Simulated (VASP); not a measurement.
# LaSbTe under changes of volume

One of the cells (32.200 Å³/atom); the others are scaled copies at fixed shape and fractional positions:

```
La Te Sb
1.0
     4.43907    0.00000    0.00000
     0.00000    4.43907    0.00000
     0.00000    0.00000    9.80448
La Te Sb
2 2 2
Direct
  0.50000 0.00000 0.27768
  0.00000 0.50000 0.72232
  0.50000 0.00000 0.62747
  0.00000 0.50000 0.37253
  0.50000 0.50000 0.00000
  0.00000 0.00000 0.00000
```

The cell is a database's computed one.

| Quantity | Value |
| --- | --- |
| Program | VASP 6.6.1 |
| Functional | PBE |
| Potentials or basis | VASP PAW PBE potentials, release 64 (La, Te, Sb) |
| Cutoff | 520 eV |
| k mesh | 6 × 6 × 3 |
| Occupations | fermi-dirac, width 0.05 eV |
| Spin | no spin polarisation |

| volume (Å³/atom) | energy over the lowest point (meV/atom) | pressure (GPa) | largest force (eV/Å) |
| --- | --- | --- | --- |
| 29.675 | 19.36 | 3.9 | 0.091 |
| 30.306 | 6.94 | 2.4 | 0.071 |
| 30.937 | 0.00 | 1.1 | 0.051 |
| 32.200 | 0.37 | -1.1 | 0.016 |
| 32.832 | ? | ? | ? |
| 33.463 | 16.68 | -2.9 | 0.038 |

What does the run at 32.832 Å³/atom give?

Energy over the lowest point 6.74 meV/atom; pressure -2.1 GPa; largest force 0.022 eV/Å.

Worked out: A Birch-Murnaghan fit of order 3 (a polynomial in V^(-2/3)) to the other rows has its minimum at 31.53 Å³/atom with B0 = V·E''(V) = 56 GPa and B' = 4.4 at fixed shape and positions, which overstates the stiffness. It gives 6.75 meV/atom at 32.832 Å³/atom, against the run's 6.74, and -dE/dV = -2.1 GPa, against -2.1.

Energies are extrapolated to zero smearing.

Timing: 6 timed runs behind this (PBE equation of state; inputs of 6 atoms) took 2.2 to 5.8 min of wall time each (median 3.8 min), on one MPI rank of Intel Xeon Platinum 8259CL (Skylake/Cascade Lake). Launch command: `mpirun -np 1 vasp_std > vasp.out`. The hosts were shared with other jobs, which can slow a run.
